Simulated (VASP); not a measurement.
# ZrRh4 (a cell with a defect) in VASP: a series of runs

One crystal, ZrRh4 (a cell with a defect), is run at these levels: LDA; tasks: single point.

Everything below comes from runs of VASP 6.6.1. Logs are shortened: lines on timing, memory, paths and dates and some standing lists are left out, and cuts for length are marked.

## (1) Starting point

The cell holds a defect, 15 atoms: a = 5.548 Å, b = 7.847 Å, c = 5.548 Å, α = 90.00°, β = 90.00°, γ = 90.00°.

## (2) Single point, LDA

INCAR reads:

```
PREC     = Accurate       # precision mode
ENCUT    = 520            # plane-wave cutoff, eV
EDIFF    = 1E-6           # SCF threshold, eV
ISMEAR   = -1             # smearing method
SIGMA    = 0.05           # smearing width, eV
LREAL    = Auto         
LASPH    = True           # aspherical terms in the spheres
NELM     = 100            # most SCF steps
ALGO     = Fast           # electronic algorithm
ISIF     = 2              # what is computed and relaxed
LWAVE    = False          # write WAVECAR
LCHARG   = False          # write CHGCAR
NBANDS   = 121            # bands
```

KPOINTS reads:

```
regular mesh
0
Gamma
  3 2 3
```

POSCAR reads:

```
ZrRh4
1.0
   -3.9233079100      0.0000000000     -3.9233079100
    0.0000000000     -7.8466158200      0.0000000000
   -3.9233079100      0.0000000000      3.9233079100
Zr Rh
3 12
Direct
    0.5002068293      0.9999914613      0.5003931517
    0.0001751073      0.4999738626      0.0003456267
    0.5002157503      0.4999655788      0.5004436193
    0.7588367975      0.7566587885      0.2417787316
    0.2415829784      0.7566700035      0.7590379033
    0.0002152520      0.9999578162      0.5002330826
    0.5001136681      0.9999789718      0.0004029763
    0.7588540024      0.7566902670      0.7590410894
    0.2416014577      0.7566362310      0.2417798786
    0.7588431697      0.2432972206      0.2417728692
    0.2415667931      0.2432811627      0.7590354819
    0.0002223889      0.4999841855      0.5003768389
    0.5001901342      0.4999868619      0.0004417191
    0.7588655997      0.2432575857      0.7590493732
    0.2415810667      0.2433145529      0.2417811530
```

Potentials or basis: VASP PAW LDA potentials, release 64 (Zr_sv, Rh_pv).

On the command line:

```
$ cat potpaw_LDA.64/Zr_sv/POTCAR potpaw_LDA.64/Rh_pv/POTCAR > POTCAR
$ mpirun -np 1 vasp_std > vasp.out
```

OUTCAR:

```text
PREC = Accurate
   ENCUT = 520
   EDIFF = 1E-6
   ISMEAR = -1
   LREAL = Auto
   LASPH = True
   NELM = 100
   ISIF = 2

 ion  position               nearest neighbor table
   1  0.500  1.000  0.500-   7 2.77   6 2.77   6 2.77   7 2.77  14 2.79  11 2.79  10 2.79  15 2.79
                             8 2.79   4 2.79   5 2.79   9 2.79
   2  0.000  0.500  0.000-  14 2.76   8 2.76  11 2.76   5 2.76  10 2.76   4 2.76  15 2.76   9 2.76
                            12 2.77  13 2.77  13 2.77  12 2.77
   3  0.500  0.500  0.500-  12 2.77  13 2.77  13 2.77  12 2.77  15 2.86  11 2.86   9 2.86  10 2.86
                             5 2.86  14 2.86   4 2.86   8 2.86
   4  0.759  0.757  0.242-   8 2.68   9 2.68   6 2.74   7 2.74   2 2.76   1 2.79  13 2.81  12 2.81
                             3 2.86   9 2.87   8 2.87
   5  0.242  0.757  0.759-   8 2.68   9 2.68   7 2.74   6 2.74   2 2.76   1 2.79  13 2.81  12 2.81
                             3 2.86   9 2.87   8 2.87
   6  0.000  1.000  0.500-   4 2.74   9 2.74  10 2.74  15 2.74   8 2.74   5 2.74  14 2.74  11 2.74
                             1 2.77   1 2.77
   7  0.500  1.000  0.000-   5 2.74  11 2.74   9 2.74  15 2.74  14 2.74   8 2.74  10 2.74   4 2.74
                             1 2.77   1 2.77
   8  0.759  0.757  0.759-   5 2.68   4 2.68   7 2.74   6 2.74   2 2.76   1 2.79  12 2.81  13 2.81
                             3 2.86   4 2.87   5 2.87
   9  0.242  0.757  0.242-   5 2.68   4 2.68   6 2.74   7 2.74   2 2.76   1 2.79  13 2.81  12 2.81
                             3 2.86   4 2.87   5 2.87
  10  0.759  0.243  0.242-  14 2.68  15 2.68   6 2.74   7 2.74   2 2.76   1 2.79  12 2.81  13 2.81
                             3 2.86  15 2.87  14 2.87
  11  0.242  0.243  0.759-  14 2.68  15 2.68   7 2.74   6 2.74   2 2.76   1 2.79  12 2.81  13 2.81
                             3 2.86  15 2.87  14 2.87
  12  0.000  0.500  0.500-   2 2.77   3 2.77   3 2.77   2 2.77   9 2.81  15 2.81   4 2.81  10 2.81
                             5 2.81  11 2.81   8 2.81  14 2.81
  13  0.500  0.500  0.000-   2 2.77   3 2.77   3 2.77   2 2.77   9 2.81  15 2.81   4 2.81  10 2.81
                             5 2.81  11 2.81   8 2.81  14 2.81
  14  0.759  0.243  0.759-  11 2.68  10 2.68   7 2.74   6 2.74   2 2.76   1 2.79  12 2.81  13 2.81
                             3 2.86  10 2.87  11 2.87
  15  0.242  0.243  0.242-  10 2.68  11 2.68   6 2.74   7 2.74   2 2.76   1 2.79  12 2.81  13 2.81
                             3 2.86  11 2.87  10 2.87

  LATTYP: Found a simple tetragonal cell.
 ALAT       =     5.5483952557
 C/A-ratio  =     1.4142135624

  Lattice vectors:

 A1 = (   3.9233079100,   0.0000000000,   3.9233079100)
 A2 = (  -3.9233079100,   0.0000000000,   3.9233079100)
 A3 = (   0.0000000000,  -7.8466158200,   0.0000000000)

Analysis of symmetry for initial positions (statically):
=====================================================================
 Subroutine PRICEL returns:
 Original cell was already a primitive cell.

 Routine SETGRP: Setting up the symmetry group for a
 simple tetragonal supercell.

 Subroutine GETGRP returns: Found  1 space group operations
 (whereof  1 operations were pure point group operations)
 out of a pool of 16 trial point group operations.

The static configuration has the point symmetry C_1 .

Analysis of symmetry for dynamics (positions and initial velocities):
=====================================================================
 Subroutine PRICEL returns:
 Original cell was already a primitive cell.

 Routine SETGRP: Setting up the symmetry group for a
 simple tetragonal supercell.

 Subroutine GETGRP returns: Found  1 space group operations
 (whereof  1 operations were pure point group operations)
 out of a pool of 16 trial point group operations.

The dynamic configuration has the point symmetry C_1 .

 Subroutine INISYM returns: Found  1 space group operations
 (whereof  1 operations are pure point group operations),
 and found     1 'primitive' translations

----------------------------------------------------------------------------------------

                                     Primitive cell

  volume of cell :     241.5556

  direct lattice vectors                    reciprocal lattice vectors
    -3.923307910  0.000000000 -3.923307910    -0.127443477  0.000000000 -0.127443477
     0.000000000 -7.846615820  0.000000000     0.000000000 -0.127443477  0.000000000
[... 62 lines left out ...]
 ===========================================

 Found     10 irreducible k-points:

 Following reciprocal coordinates:
            Coordinates               Weight
  0.000000  0.000000  0.000000      1.000000
  0.333333  0.000000  0.000000      2.000000
  0.000000  0.000000 -0.333333      2.000000
  0.000000  0.500000  0.000000      1.000000
  0.333333  0.500000  0.000000      2.000000
  0.000000  0.500000 -0.333333      2.000000
  0.333333  0.000000  0.333333      2.000000
  0.333333  0.000000 -0.333333      2.000000
  0.333333  0.500000  0.333333      2.000000
  0.333333  0.500000 -0.333333      2.000000
   k-points           NKPTS =     10   k-points in BZ     NKDIM =     10   number of bands    NBANDS=    121
   number of dos      NEDOS =    301   number of ions     NIONS =     15
   total plane-waves  NPLWV = 105840
   dimension x,y,z NGX =    42 NGY =   60 NGZ =   42
   dimension x,y,z NGXF=    84 NGYF=  120 NGZF=   84
   ions per type =               3  12
   NGX,Y,Z   is equivalent  to a cutoff of  12.58, 12.71, 12.58 a.u.
   NGXF,Y,Z  is equivalent  to a cutoff of  25.17, 25.42, 25.17 a.u.
 SYSTEM =  unknown system
   PREC   = accura    normal or accurate (medium, high low for compatibility)
   ISTART =      0    job   : 0-new  1-cont  2-samecut
   ICHARG =      2    charge: 1-file 2-atom 10-const
   ISPIN  =      1    spin polarized calculation?
   LNONCOLLINEAR =      F non collinear calculations
   LSORBIT =      F    spin-orbit coupling
   LASPH  =      T    aspherical Exc in radial PAW
   ENCUT  =  520.0 eV  38.22 Ry    6.18 a.u.  10.32 14.59 10.32*2*pi/ulx,y,z
   NELM   =    100;   NELMIN=  2; NELMDL= -5     # of ELM steps
   EDIFF  = 0.1E-05   stopping-criterion for ELM
   LREAL  =      T    real-space projection
   EDIFFG = 0.1E-04   stopping-criterion for IOM
   NSW    =      0    number of steps for IOM
   IBRION =     -1    ionic relax: 0-MD 1-quasi-New 2-CG
   NFREE  =      0    steps in history (QN), initial steepest desc. (CG)
   ISIF   =      2    stress and relaxation
   ISYM   =      2    0-nonsym 1-usesym 2-fastsym
   POTIM  = 0.5000    time-step for ionic-motion
   TEBEG  =    0.0;   TEEND  =   0.0 temperature during run
   PSTRESS=    0.0 pullay stress
   NELECT =     216.0000    total number of electrons
   NUPDOWN=      -1.0000    fix difference up-down
   EMIN   =  10.00;   EMAX   =-10.00  energy-range for DOS
   EFERMI =   0.00;   METHOD = LEGACY
   ISMEAR =    -1;   SIGMA  =   0.05  broadening in eV -4-tet -1-fermi 0-gaus
   EFERMI_NEDOS =   21; number of points for ismear=-14 and -15
   IALGO  =     68    algorithm
   IMIX   =      4    mixing-type and parameters
     AMIX     =   0.40;   BMIX     =  1.00
     AMIX_MAG =   1.60;   BMIX_MAG =  1.00
  volume/ion in A,a.u.               =      16.10       108.67
  Fermi-wavevector in a.u.,A,eV,Ry     =   1.577201  2.980478 33.845346  2.487563
  Thomas-Fermi vector in A             =   2.677919
   LORBIT       =      0    0 simple, 1 ext, 2 COOP (PROOUT), +10 PAW based schemes
   GGA     = CA    functional components
   LHFCALC =     F    Hartree Fock is set to
   AEXX    =    0.0000 exact exchange contribution
   IVDW    =     0    specifies the selected vdW correction
   LEPSILON=     F    determine dielectric tensor
   LRPA    =     F    only Hartree local field effects (RPA)
 non-spin polarized calculation
 RMM-DIIS sequential band-by-band and
  energy-cutoff  :      520.00
  volume of cell :      241.56
 maximum number of plane-waves:      6537
 NGX is ok and might be reduce to    42
   NGX = 21   NGY = 29   NGZ = 21

 number of electron     215.9999959 magnetization

 Free energy of the ion-electron system (eV)
  ---------------------------------------------------
  ext. energy  EPLUGINS =         0.00000000
  ---------------------------------------------------
  free energy    TOTEN  =      -137.03618311 eV

  energy without entropy =     -136.90974066  energy(sigma->0) =     -136.97296189

 E-fermi :   9.8546     XC(G=0): -13.2317

 val. band max:        9.8389995849   @ k =   0.0000   0.5000   0.0000
 cond. band min:       9.8572685961   @ k =   0.0000   0.5000   0.0000
 fundamental gap:      0.0182690112
 Fermi energy:         9.8546377321

 k-point     1 :       0.0000    0.0000    0.0000
  band No.  band energies     occupation
      1     -38.4472      2.00000
      2     -38.4192      2.00000
      3     -38.2956      2.00000
      4     -36.3144      2.00000
      5     -36.2246      2.00000
      6     -36.2206      2.00000
[... 1219 lines left out ...]
    119      12.3176      0.00000
    120      12.4054      0.00000
 [bands above 120 left out]

------------------------ aborting loop because EDIFF is reached ----------------------------------------

  FORCE on cell =-STRESS in cart. coord.  units (eV):
  Direction    XX          YY          ZZ          XY          YZ          ZX
  --------------------------------------------------------------------------------------
  -------------------------------------------------------------------------------------
  Total      -20.8216767    -25.6342983    -20.8255820      0.0006944     -0.0002371     -0.0000049
  in kB     -138.1049064   -170.0258066   -138.1308091      0.0046058     -0.0015725     -0.0000324
  external PRESSURE =    -148.7538407 kB  Pullay stress =       0.0000000 kB

 VOLUME and BASIS-vectors are now :
 -----------------------------------------------------------------------------
  energy-cutoff  :      520.00
  volume of cell :      241.56
      direct lattice vectors                 reciprocal lattice vectors
    -3.923307910  0.000000000 -3.923307910    -0.127443477  0.000000000 -0.127443477
     0.000000000 -7.846615820  0.000000000     0.000000000 -0.127443477  0.000000000
    -3.923307910  0.000000000  3.923307910    -0.127443477  0.000000000  0.127443477

 POSITION                                       TOTAL-FORCE (eV/Angst)
 -----------------------------------------------------------------------------------
     -3.92566     -7.84655      0.00073         0.000873      0.000527     -0.000161
     -0.00204     -3.92310      0.00067         0.000733     -0.000610     -0.000098
     -3.92589     -3.92304      0.00089         0.000092     -0.000276     -0.000554
     -3.92572     -5.93721     -2.02858         0.000289     -0.006793      0.008272
     -3.92574     -5.93730      2.03013         0.000138     -0.006954     -0.008771
     -1.96341     -7.84628      1.96172        -0.001173     -0.000278      0.000471
     -1.96368     -7.84645     -1.96052        -0.001592     -0.000188      0.000464
     -5.95517     -5.93746      0.00073         0.008722     -0.006338      0.000185
     -1.89645     -5.93703      0.00070        -0.007991     -0.007190      0.000228
     -3.92572     -1.90906     -2.02863         0.000378      0.006994      0.008835
     -3.92567     -1.90893      2.03019        -0.000180      0.006400     -0.009025
     -1.96400     -3.92318      1.96226        -0.000550      0.000477      0.000732
     -1.96413     -3.92320     -1.96067        -0.000242      0.000837     -0.000350
     -5.95525     -1.90875      0.00072         0.009000      0.006197      0.000003
     -1.89638     -1.90920      0.00079        -0.008498      0.007196     -0.000231
 -----------------------------------------------------------------------------------
    total drift:                               -0.006807      0.000968      0.002607

  FREE ENERGIE OF THE ION-ELECTRON SYSTEM (eV)
  ---------------------------------------------------
  free  energy   TOTEN  =      -137.0361831128 eV

  energy  without entropy=     -136.9097406629  energy(sigma->0) =     -136.97296189
```

It took 5.9 min on 1 thread of AMD EPYC 9R45 (Zen 5), shared host; peak memory 0.33 GiB.

What came out:

* Free energy: -137.0362 eV
* Pressure: -14.9 GPa
* Largest force: 0.011 eV/Å
* Band gap on the k mesh: none (metal or under the smearing width)

Forces in eV/Å, atoms in the order of the input:
```
Zr   0.001  0.001  0.000
Zr   0.001 -0.001  0.000
Zr   0.000  0.000 -0.001
Rh   0.000 -0.007  0.008
Rh   0.000 -0.007 -0.009
Rh  -0.001  0.000  0.000
Rh  -0.002  0.000  0.000
Rh   0.009 -0.006  0.000
Rh  -0.008 -0.007  0.000
Rh   0.000  0.007  0.009
Rh   0.000  0.006 -0.009
Rh  -0.001  0.000  0.001
Rh   0.000  0.001  0.000
Rh   0.009  0.006  0.000
Rh  -0.008  0.007  0.000
```

Levels at points of the mesh, in eV from the Fermi level:
```csv
k point,band 106,band 107,band 108,band 109,band 110,band 111
"(0.00, 0.00, 0.00)",0.74,0.74,0.74,0.80,0.95,1.14
"(0.00, 0.50, 0.00)",0.06,0.09,0.17,0.22,0.33,0.38
```

Caveat: the k mesh is coarse (spacing up to 0.40 Å⁻¹), so the values aren't converged.

## (3) Single point, LDA

INCAR reads:

```
ALGO     = Fast           # electronic algorithm
EDIFF    = 1E-7           # SCF threshold, eV
ENCUT    = 520            # plane-wave cutoff, eV
GGA      = CA             # functional
ISIF     = 2              # what is computed and relaxed
ISMEAR   = -1             # smearing method
LASPH    = True           # aspherical terms in the spheres
LCHARG   = True           # write CHGCAR
LELF     = True           # ELF
LREAL    = Auto         
LVHAR    = True         
LWAVE    = False          # write WAVECAR
NBANDS   = 121            # bands
NELM     = 100            # most SCF steps
PREC     = Accurate       # precision mode
SIGMA    = 0.05           # smearing width, eV
```

KPOINTS reads:

```
k-points
0
Gamma
  3 2 3
```

POSCAR reads:

```
ZrRh4
1.0
   -3.9233079100      0.0000000000     -3.9233079100
    0.0000000000     -7.8466158200      0.0000000000
   -3.9233079100      0.0000000000      3.9233079100
Zr Rh
3 12
Direct
    0.4276549148      0.9999862361      0.4278583146
    0.9901054159      0.4999860972      0.9903195210
    0.5064182969      0.4999849502      0.5066349508
    0.7549154892      0.7569000390      0.2459934148
    0.2457810939      0.7569018232      0.7551313784
    0.9627120778      0.9999861087      0.5356808485
    0.5354760468      0.9999866184      0.9629163697
    0.7536032037      0.7529656040      0.7538134854
    0.2435661263      0.7349075005      0.2437848193
    0.7549156166      0.2430713907      0.2459930324
    0.2457809665      0.2430696065      0.7551315059
    0.0001772739      0.4999845679      0.5025342021
    0.5023176756      0.4999840581      0.0003935455
    0.7536048604      0.2470060806      0.7538136129
    0.2435647244      0.2650639292      0.2437841821
```

Potentials or basis: VASP PAW LDA potentials, release 64 (Zr_sv, Rh_pv).

On the command line:

```
$ cat potpaw_LDA.64/Zr_sv/POTCAR potpaw_LDA.64/Rh_pv/POTCAR > POTCAR
$ mpirun -np 1 vasp_std > vasp.out
```

It took 8.6 min on 1 thread of AMD EPYC 9R45 (Zen 5), shared host; peak memory 0.33 GiB.

Results (log left out):

```
Free energy            : -135.6882 eV
Pressure               : -11.4 GPa
Largest force          : 1.543 eV/Å
Band gap on the k mesh : none (metal or under the smearing width)
```

Forces on the atoms (eV/Å):
```
Zr  -1.543  0.000  0.000
Zr  -0.002  0.000  0.000
Zr   0.248  0.000  0.000
Rh   0.099  0.047 -0.043
Rh   0.099  0.047  0.043
Rh   0.076  0.000 -0.401
Rh   0.076  0.000  0.401
Rh   0.153 -0.106  0.000
Rh   0.065 -0.416  0.000
Rh   0.099 -0.047 -0.043
Rh   0.099 -0.047  0.043
Rh   0.157  0.000 -0.050
Rh   0.157  0.000  0.050
Rh   0.153  0.106  0.000
Rh   0.065  0.416  0.000
```

Stress tensor (GPa, compression positive):
```
-11.51   0.00   0.00
  0.00 -11.93   0.00
  0.00   0.00 -10.69
```

Levels at points of the mesh, in eV from the Fermi level:
| k point | band 106 | band 107 | band 108 | band 109 | band 110 | band 111 |
| --- | --- | --- | --- | --- | --- | --- |
| (0.00, 0.00, 0.00) | 0.66 | 0.68 | 0.78 | 0.78 | 0.84 | 1.03 |
| (0.00, 0.50, 0.00) | 0.19 | 0.20 | 0.24 | 0.27 | 0.36 | 0.37 |

Caveat: the k mesh is coarse (spacing up to 0.40 Å⁻¹), so the values aren't converged.

[end of part 1 of 2]
